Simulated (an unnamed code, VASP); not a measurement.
## Cross-check of BiClO between VASP and the unnamed code

One calculation is typed for both programs; each brings its own data sets. How far apart do they land? The cell is taken from a series of runs on this material, whose earlier steps may have relaxed, scaled, displaced or heated it; both programs get it as it stands.

Method: plane waves, with VASP 6.6.1 beside it; PBE, in unnamed-code development build.

## Step 1: The structure

The structure is tetragonal, space group P4/nmm (No. 129). The conventional cell has a = 3.886 Å, b = 3.886 Å, c = 7.349 Å, α = 90.00°, β = 90.00°, γ = 90.00°. Bi has 4 O at 2.31 Å and 4 Cl at 3.06 Å nearest. Nearest to Cl lie 4 Bi at 3.06 Å. O has 4 Bi at 2.31 Å nearest. Farther neighbours and most contacts between anions are not listed.

Coordinates:

```
Bi Cl O
1.0
     3.88551    0.00000    0.00000
     0.00000    3.88551    0.00000
     0.00000    0.00000    7.34890
Bi Cl O
2 2 2
Direct
  0.00000 0.50000 0.67096
  0.50000 0.00000 0.32904
  0.50000 0.00000 0.85280
  0.00000 0.50000 0.14720
  0.50000 0.50000 0.50000
  0.00000 0.00000 0.50000
```

## Step 2: VASP: single point, PBE

With cell and atoms fixed, the geometry can't cause a difference; cores, projectors, grids and the points listed under the comparison can.

Lines of VASP's logs that name or quote its potential files are left out.

Input file INCAR:

```
SYSTEM = BiClO
  PREC = Accurate
  ENCUT = 520
  EDIFF = 1E-6
  ISMEAR = -1
  SIGMA = 0.02
  LREAL = .False.
  LASPH = .True.
  NELM = 80
  ALGO = Normal
  ISIF = 2
  LWAVE = .False.
  LCHARG = .False.
  GGA = PE
  NBANDS = 37
```

Input file POSCAR:

```
BiClO
1.0
    3.8855100000      0.0000000000      0.0000000000
    0.0000000000      3.8855100000      0.0000000000
    0.0000000000      0.0000000000      7.3489000000
Bi Cl O
2 2 2
Direct
    0.0000000000      0.5000000000      0.6709600000
    0.5000000000      0.0000000000      0.3290400000
    0.5000000000      0.0000000000      0.8528000000
    0.0000000000      0.5000000000      0.1472000000
    0.5000000000      0.5000000000      0.5000000000
    0.0000000000      0.0000000000      0.5000000000
```

Input file KPOINTS:

```
regular mesh
0
Gamma
  6 6 4
  0 0 0
```

Potentials, in the order of the species: Bi_d, Cl and O (PBE family, release 64).

On the command line:

```sh
> mpirun -np 1 vasp_std > vasp.out
```

Numbers of over 12 decimals in the logs are rounded to 6 here.

Log:

```text
[banner, memory and clock lines left out]
POSCAR found type information on POSCAR BiClO
 POSCAR found :  3 types and       6 ions
 LDA part: xc-table for (Slater+PW92), standard interpolation
 POSCAR, INCAR and KPOINTS ok, starting setup
 FFT: planning ... GRIDC
 FFT: planning ... GRID_SOFT
 FFT: planning ... GRID
 WAVECAR not read
 entering main loop
N       E                     dE             d eps       ncg     rms          rms(c)
DAV:   1     0.687087464765E+03    0.68709E+03   -0.28419E+04  2228   0.175E+03
DAV:   2     0.649658806270E+02   -0.62212E+03   -0.59967E+03  2396   0.491E+02
DAV:   3    -0.285495476686E+02   -0.93515E+02   -0.91331E+02  2609   0.191E+02
DAV:   4    -0.331508703240E+02   -0.46013E+01   -0.45651E+01  2606   0.449E+01
DAV:   5    -0.333209175458E+02   -0.17005E+00   -0.16998E+00  2942   0.894E+00    0.127E+01
DAV:   6    -0.288821441182E+02    0.44388E+01   -0.15235E+01  3420   0.421E+01    0.542E+00
DAV:   7    -0.288051419537E+02    0.77002E-01   -0.33480E+00  2493   0.971E+00    0.318E+00
DAV:   8    -0.288101146586E+02   -0.49727E-02   -0.57840E-01  2651   0.402E+00    0.146E+00
DAV:   9    -0.288026742560E+02    0.74404E-02   -0.52403E-02  3229   0.183E+00    0.523E-01
DAV:  10    -0.288040341936E+02   -0.13599E-02   -0.15012E-02  2588   0.910E-01    0.112E-01
DAV:  11    -0.288041318231E+02   -0.97629E-04   -0.92853E-04  3002   0.209E-01    0.448E-02
DAV:  12    -0.288041879232E+02   -0.56100E-04   -0.19123E-04  2691   0.893E-02    0.153E-02
DAV:  13    -0.288041886351E+02   -0.71193E-06   -0.24574E-05  3253   0.319E-02    0.589E-03
DAV:  14    -0.288041886409E+02   -0.58126E-08   -0.14793E-06  1686   0.830E-03
   1 F= -.28804189E+02 E0= -.28804189E+02  d E =-.333270E-10
```

From OUTCAR (step 2):

```text
 ion  position               nearest neighbor table
   1  0.000  0.500  0.671-   5 2.31   6 2.31   6 2.31   5 2.31   3 3.06   3 3.06   3 3.06   3 3.06
                             2 3.72   2 3.72   2 3.72   2 3.72
   2  0.500  0.000  0.329-   5 2.31   6 2.31   5 2.31   6 2.31   4 3.06   4 3.06   4 3.06   4 3.06
                             1 3.72   1 3.72   1 3.72   1 3.72
   3  0.500  0.000  0.853-   1 3.06   1 3.06   1 3.06   1 3.06
   4  0.000  0.500  0.147-   2 3.06   2 3.06   2 3.06   2 3.06
   5  0.500  0.500  0.500-   1 2.31   2 2.31   2 2.31   1 2.31
   6  0.000  0.000  0.500-   1 2.31   2 2.31   1 2.31   2 2.31

----------------------------------------------------------------------------------------

  volume of cell :     110.9477

  direct lattice vectors                    reciprocal lattice vectors
     3.885510000  0.000000000  0.000000000     0.257366472  0.000000000  0.000000000
     0.000000000  3.885510000  0.000000000     0.000000000  0.257366472  0.000000000
     0.000000000  0.000000000  7.348900000     0.000000000  0.000000000  0.136074787

 Following reciprocal coordinates:
            Coordinates               Weight
  0.000000  0.000000  0.000000      1.000000
  0.166667  0.000000  0.000000      4.000000
  0.333333  0.000000  0.000000      4.000000
  0.500000  0.000000  0.000000      2.000000
  0.166667  0.166667  0.000000      4.000000
  0.333333  0.166667  0.000000      8.000000
  0.500000  0.166667  0.000000      4.000000
  0.333333  0.333333  0.000000      4.000000
  0.500000  0.333333  0.000000      4.000000
  0.500000  0.500000  0.000000      1.000000
[...]
13      -8.3452      2.00000
     14      -8.3452      2.00000
     15      -4.7561      2.00000
     16      -4.7561      2.00000
     17       0.2418      2.00000
     18       0.2418      2.00000
     19       1.6012      2.00000
     20       1.6012      2.00000
     21       2.8143      2.00000
     22       2.8143      2.00000
     23       3.2482      2.00000
     24       3.2482      2.00000
     25       3.8995      2.00000
     26       3.8995      2.00000
     27       4.0631      2.00000
     28       4.0631      2.00000
     29       9.1235      0.00000
     30       9.1235      0.00000
     31      10.7047      0.00000
     32      10.7047      0.00000
     33      11.5041      0.00000
     34      11.5041      0.00000
     35      14.9470      0.00000
     36      14.9470      0.00000
     37      15.5810      0.00000

 k-point    20 :       0.5000    0.5000    0.2500
  band No.  band energies     occupation
      1     -17.1320      2.00000
      2     -17.1320      2.00000
      3     -16.9160      2.00000
      4     -16.9160      2.00000
      5     -16.8693      2.00000
      6     -16.8693      2.00000
      7     -16.8659      2.00000
      8     -16.8659      2.00000
      9     -16.8539      2.00000
     10     -16.8539      2.00000
     11     -11.8567      2.00000
     12     -11.8567      2.00000
     13      -8.3052      2.00000
     14      -8.3052      2.00000
     15      -4.9488      2.00000
     16      -4.9488      2.00000
     17       0.3258      2.00000
     18       0.3258      2.00000
     19       1.7331      2.00000
     20       1.7331      2.00000
     21       1.9712      2.00000
     22       1.9712      2.00000
     23       3.5463      2.00000
     24       3.5463      2.00000
     25       3.7698      2.00000
     26       3.7698      2.00000
     27       4.1633      2.00000
     28       4.1633      2.00000
     29       9.1386      0.00000
     30       9.1386      0.00000
     31      10.8172      0.00000
     32      10.8172      0.00000
     33      11.5176      0.00000
     34      11.5176      0.00000
     35      15.4217      0.00000
     36      15.4220      0.00000
     37      15.6581      0.00000

 k-point    21 :       0.0000    0.0000    0.5000
  band No.  band energies     occupation
      1     -17.1420      2.00000
      2     -16.9383      2.00000
      3     -16.9383      2.00000
      4     -16.9325      2.00000
      5     -16.9307      2.00000
      6     -16.8974      2.00000
      7     -16.8759      2.00000
      8     -16.8671      2.00000
      9     -16.8671      2.00000
     10     -16.8484      2.00000
     11     -13.6305      2.00000
     12     -11.0396      2.00000
     13      -9.1438      2.00000
     14      -8.4070      2.00000
     15      -4.3491      2.00000
     16      -2.1877      2.00000
     17       0.3452      2.00000
     18       0.3452      2.00000
     19       2.6075      2.00000
     20       2.8541      2.00000
     21       2.8541      2.00000
     22       3.1585      2.00000
     23       3.5365      2.00000
     24       3.5365      2.00000
     25       4.0010      2.00000
     26       4.0010      2.00000
     27       4.4003      2.00000
     28       4.4355      2.00000
     29       7.4486      0.00000
     30       7.8496      0.00000
     31      10.2093      0.00000
     32      10.2093      0.00000
     33      11.9427      0.00000
     34      11.9427      0.00000
     35      12.5196      0.00000
     36      13.4340      0.00000
     37      15.7602      0.00000

 k-point    22 :       0.1667    0.0000    0.5000
  band No.  band energies     occupation
      1     -17.1330      2.00000
      2     -16.9388      2.00000
      3     -16.9360      2.00000
      4     -16.9306      2.00000
      5     -16.9183      2.00000
      6     -16.9005      2.00000
      7     -16.8922      2.00000
      8     -16.8903      2.00000
      9     -16.8591      2.00000
     10     -16.8514      2.00000
     11     -13.4354      2.00000
     12     -11.1662      2.00000
     13      -9.0298      2.00000
     14      -8.3794      2.00000
     15      -4.4706      2.00000
     16      -2.5984      2.00000
     17       0.3551      2.00000
     18       0.5324      2.00000
     19       2.4408      2.00000
     20       2.6084      2.00000
     21       2.8801      2.00000
     22       2.9286      2.00000
     23       3.3521      2.00000
     24       3.6613      2.00000
     25       3.7812      2.00000
     26       3.9972      2.00000
     27       4.3289      2.00000
     28       4.5637      2.00000
     29       8.2140      0.00000
     30       8.5663      0.00000
     31      10.1632      0.00000
     32      10.1809      0.00000
     33      10.8622      0.00000
     34      11.4873      0.00000
     35      13.0576      0.00000
     36      14.4840      0.00000
     37      15.9141      0.00000

 [... further k-points ...]

------------------------ aborting loop because EDIFF is reached ----------------------------------------

  FORCE on cell =-STRESS in cart. coord.  units (eV):
  Direction    XX          YY          ZZ          XY          YZ          ZX
  --------------------------------------------------------------------------------------
  augment   238.30016   238.30016   236.23859    -0.00000     0.00000     0.00000
  -------------------------------------------------------------------------------------
  Total        2.9551156      2.9551156      2.8007833      0.0000000     -0.0000000      0.0000000
  in kB       42.6743251     42.6743251     40.4456386      0.0000000     -0.0000000      0.0000000
  external PRESSURE =      41.9314296 kB  Pullay stress =       0.0000000 kB

 VOLUME and BASIS-vectors are now :
 -----------------------------------------------------------------------------
  energy-cutoff  :      520.00
  volume of cell :      110.95
      direct lattice vectors                 reciprocal lattice vectors
     3.885510000  0.000000000  0.000000000     0.257366472  0.000000000  0.000000000
     0.000000000  3.885510000  0.000000000     0.000000000  0.257366472  0.000000000
     0.000000000  0.000000000  7.348900000     0.000000000  0.000000000  0.136074787

 POSITION                                       TOTAL-FORCE (eV/Angst)
 -----------------------------------------------------------------------------------
      0.00000      1.94276      4.93082         0.000000      0.000000      0.386484
      1.94276      0.00000      2.41808         0.000000      0.000000     -0.386484
      1.94276      0.00000      6.26714        -0.000000      0.000000      0.024853
      0.00000      1.94276      1.08176         0.000000     -0.000000     -0.024853
      1.94276      1.94276      3.67445         0.000000      0.000000     -0.000000
      0.00000      0.00000      3.67445         0.000000     -0.000000     -0.000000
 -----------------------------------------------------------------------------------
    total drift:                                0.000000      0.000000      0.000000

  FREE ENERGIE OF THE ION-ELECTRON SYSTEM (eV)
  ---------------------------------------------------
  free  energy   TOTEN  =       -28.8041886409 eV

  energy  without entropy=      -28.8041886409  energy(sigma->0) =      -28.80418864

[... 2 further parts left out ...]
```

The run ends at a pressure of 4.19 GPa, with forces up to 0.39 eV/Å.

(Continued in part 2 of 2.)

[Lines on the potential files, build, host, timing and source positions are cut from VASP's logs without a mark.]

[Logs are printed without paths, hosts, clocks, repeated set-up lines and the standing remarks that a program may print on its own settings, such as how far it seeks lower states.]

[Hosts, paths, dates, database ids (printed as entryN), source tags and the programs' standing remarks are cut or masked in the printed files.]

[VASP runs that did not converge can be left out without a line of their own.]
